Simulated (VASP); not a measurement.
# CaNi2 (Fd-3m) in VASP: further runs, part 2 of 3

VASP 6.6.1. Earlier steps stand in the parts before.

## (3) Single point, r2SCAN (13.66 Å³/atom)

This run uses another cell than the first one, of 13.66 Å³/atom.

Input file POSCAR:

```
CaNi2
1.0
    0.0000000000      3.4474116473      3.4474116473
    3.4474116473      0.0000000000      3.4474116473
    3.4474116473      3.4474116473      0.0000000000
Ca Ni
2 4
Direct
    0.0000000000      0.0000000000      0.0000000000
    0.2500000000      0.2500000000      0.2500000000
    0.6250000000      0.6250000000      0.6250000000
    0.1250000000      0.6250000000      0.6250000000
    0.6250000000      0.1250000000      0.6250000000
    0.6250000000      0.6250000000      0.1250000000
```

Input file INCAR.step1:

```
PREC = Accurate ; ENCUT = 520
ISMEAR = 0 ; SIGMA = 0.1
LREAL = F ; LASPH = T
NELM = 80 ; NBANDS = 39
GGA = PE ; ALGO = Normal
EDIFF = 1E-4 ; LWAVE = T
LCHARG = F
```

Input file INCAR.step2:

```
PREC = Accurate ; ENCUT = 520
EDIFF = 1E-6 ; ISMEAR = 0
SIGMA = 0.1 ; LREAL = F
LASPH = T ; NELM = 80
ALGO = Normal ; ISIF = 2
LWAVE = F ; LCHARG = T
METAGGA = R2SCAN ; LMIXTAU = T
LELF = T ; LVHAR = T
NBANDS = 39 ; ISTART = 1
```

Input file KPOINTS:

```
Automatic mesh
0
Gamma
  10 10 10
```

Potentials or basis: VASP PAW PBE potentials, release 64 (Ca_sv, Ni).

On the command line:

```sh
> cat potpaw_PBE.64/Ca_sv/POTCAR potpaw_PBE.64/Ni/POTCAR > POTCAR
> cp INCAR.step1 INCAR
> mpirun -np 1 vasp_std > vasp.out
> cp INCAR.step2 INCAR
> mpirun -np 1 vasp_std > vasp.out
```

OUTCAR:

```text
PREC = Accurate
   ENCUT = 520
   EDIFF = 1E-6
   ISMEAR = 0
   LREAL = F
   LASPH = T
   NELM = 80
   ISIF = 2
   METAGGA = R2SCAN
   ISTART = 1

 ion  position               nearest neighbor table
   1  0.000  0.000  0.000-   4 2.86   5 2.86   6 2.86   3 2.86   4 2.86   6 2.86   3 2.86   4 2.86
                             5 2.86   3 2.86   5 2.86   6 2.86   2 2.99   2 2.99   2 2.99   2 2.99
   2  0.250  0.250  0.250-   4 2.86   5 2.86   6 2.86   3 2.86   4 2.86   5 2.86   3 2.86   4 2.86
                             6 2.86   3 2.86   5 2.86   6 2.86   1 2.99   1 2.99   1 2.99   1 2.99
   3  0.625  0.625  0.625-   4 2.44   5 2.44   6 2.44   6 2.44   5 2.44   4 2.44   1 2.86   2 2.86
                             1 2.86   2 2.86   1 2.86   2 2.86
   4  0.125  0.625  0.625-   3 2.44   6 2.44   5 2.44   3 2.44   5 2.44   6 2.44   1 2.86   2 2.86
                             2 2.86   1 2.86   2 2.86   1 2.86
   5  0.625  0.125  0.625-   3 2.44   6 2.44   3 2.44   4 2.44   6 2.44   4 2.44   1 2.86   2 2.86
                             1 2.86   2 2.86   1 2.86   2 2.86
   6  0.625  0.625  0.125-   3 2.44   3 2.44   4 2.44   5 2.44   5 2.44   4 2.44   1 2.86   2 2.86
                             1 2.86   2 2.86   1 2.86   2 2.86

  LATTYP: Found a face centered cubic cell.
 ALAT       =     6.8948232946

  Lattice vectors:

 A1 = (   0.0000000000,   3.4474116473,   3.4474116473)
[... 196 lines left out ...]
      1     -34.3928      2.00000
      2     -34.1502      2.00000
      3     -14.7899      2.00000
      4     -14.7899      2.00000
      5     -14.7899      2.00000
      6     -14.3468      2.00000
[... 997 lines left out ...]
     38      12.6164      0.00000
     39      12.8593      0.00000

 [... further k-points ...]

------------------------ aborting loop because EDIFF is reached ----------------------------------------

  FORCE on cell =-STRESS in cart. coord.  units (eV):
  Direction    XX          YY          ZZ          XY          YZ          ZX
  --------------------------------------------------------------------------------------
  -------------------------------------------------------------------------------------
  Total        6.3029229      6.3029229      6.3029229     -0.0000000     -0.0000000      0.0000000
  in kB      123.2375761    123.2375761    123.2375761     -0.0000000     -0.0000000      0.0000000
  external PRESSURE =     123.2375761 kB  Pullay stress =       0.0000000 kB

 VOLUME and BASIS-vectors are now :
 -----------------------------------------------------------------------------
  energy-cutoff  :      520.00
  volume of cell :       81.94
      direct lattice vectors                 reciprocal lattice vectors
     0.000000000  3.447411647  3.447411647    -0.145036349  0.145036349  0.145036349
     3.447411647  0.000000000  3.447411647     0.145036349 -0.145036349  0.145036349
     3.447411647  3.447411647  0.000000000     0.145036349  0.145036349 -0.145036349

 POSITION                                       TOTAL-FORCE (eV/Angst)
 -----------------------------------------------------------------------------------
      0.00000      0.00000      0.00000        -0.000000     -0.000000     -0.000000
      1.72371      1.72371      1.72371         0.000000      0.000000      0.000000
      4.30926      4.30926      4.30926         0.000000     -0.000000      0.000000
      4.30926      2.58556      2.58556         0.000000     -0.000000      0.000000
      2.58556      4.30926      2.58556         0.000000     -0.000000      0.000000
      2.58556      2.58556      4.30926         0.000000     -0.000000      0.000000
 -----------------------------------------------------------------------------------
    total drift:                                0.000000      0.000000      0.000000

  FREE ENERGIE OF THE ION-ELECTRON SYSTEM (eV)
  ---------------------------------------------------
  free  energy   TOTEN  =       -62.2833665286 eV

  energy  without entropy=      -62.2571657459  energy(sigma->0) =      -62.27026614
```

OUTCAR.step1:

```text
PREC = Accurate
   ENCUT = 520
   ISMEAR = 0
   LREAL = F
[... 1252 lines left out ...]
      4.30926      4.30926      4.30926        -0.000000     -0.000000     -0.000000
      4.30926      2.58556      2.58556        -0.000000     -0.000000     -0.000000
      2.58556      4.30926      2.58556        -0.000000     -0.000000     -0.000000
      2.58556      2.58556      4.30926        -0.000000     -0.000000     -0.000000
 -----------------------------------------------------------------------------------
    total drift:                                0.000000      0.000000      0.000000

  FREE ENERGIE OF THE ION-ELECTRON SYSTEM (eV)
  ---------------------------------------------------
  free  energy   TOTEN  =       -26.3968604149 eV

  energy  without entropy=      -26.3691723014  energy(sigma->0) =      -26.38301636
```

OSZICAR.step1:

```text
N       E                     dE             d eps       ncg     rms          rms(c)
DAV:   1     0.544739372598E+03    0.54474E+03   -0.27646E+04  3666   0.196E+03
DAV:   2     0.114322079303E+02   -0.53331E+03   -0.51638E+03  3681   0.450E+02
DAV:   3    -0.306726483477E+02   -0.42105E+02   -0.39439E+02  4346   0.147E+02
DAV:   4    -0.348669528709E+02   -0.41943E+01   -0.41540E+01  6665   0.311E+01
DAV:   5    -0.349659755112E+02   -0.99023E-01   -0.98992E-01  5137   0.530E+00    0.316E+01
DAV:   6    -0.613590336353E+02   -0.26393E+02   -0.24536E+02  4082   0.192E+02    0.571E+01
DAV:   7    -0.291574754636E+02    0.32202E+02   -0.89565E+01  4064   0.871E+01    0.132E+01
DAV:   8    -0.265346608081E+02    0.26228E+01   -0.77934E+00  4729   0.243E+01    0.367E+00
DAV:   9    -0.264288590309E+02    0.10580E+00   -0.27489E+00  5930   0.759E+00    0.167E+00
DAV:  10    -0.263964024601E+02    0.32457E-01   -0.32482E-01  4814   0.391E+00    0.770E-01
DAV:  11    -0.264014448556E+02   -0.50424E-02   -0.38083E-02  5297   0.118E+00    0.654E-01
DAV:  12    -0.263971963562E+02    0.42485E-02   -0.99133E-03  4427   0.566E-01    0.258E-01
DAV:  13    -0.263968561365E+02    0.34022E-03   -0.25878E-03  5773   0.399E-01    0.864E-02
DAV:  14    -0.263968604149E+02   -0.42784E-05   -0.12823E-04  3033   0.694E-02
   1 F= -.26396860E+02 E0= -.26383016E+02  d E =-.276881E-01
```

Run time: 4.3 min. Hardware: 1 thread of Intel Xeon 6975P-C (Granite Rapids), shared host; peak memory 0.29 GiB.

Results:

```yaml
Free_energy: -62.2834 eV
Pressure: 12.3 GPa
Band_gap_on_the_k_mesh: zero (bands 30 and 31 overlap by 0.47 eV)
```

Caveat: the cell stands under pressure; the PAW data sets were made with another functional, which shifts forces and pressure a little.

(Continued in part 3 of 3.)
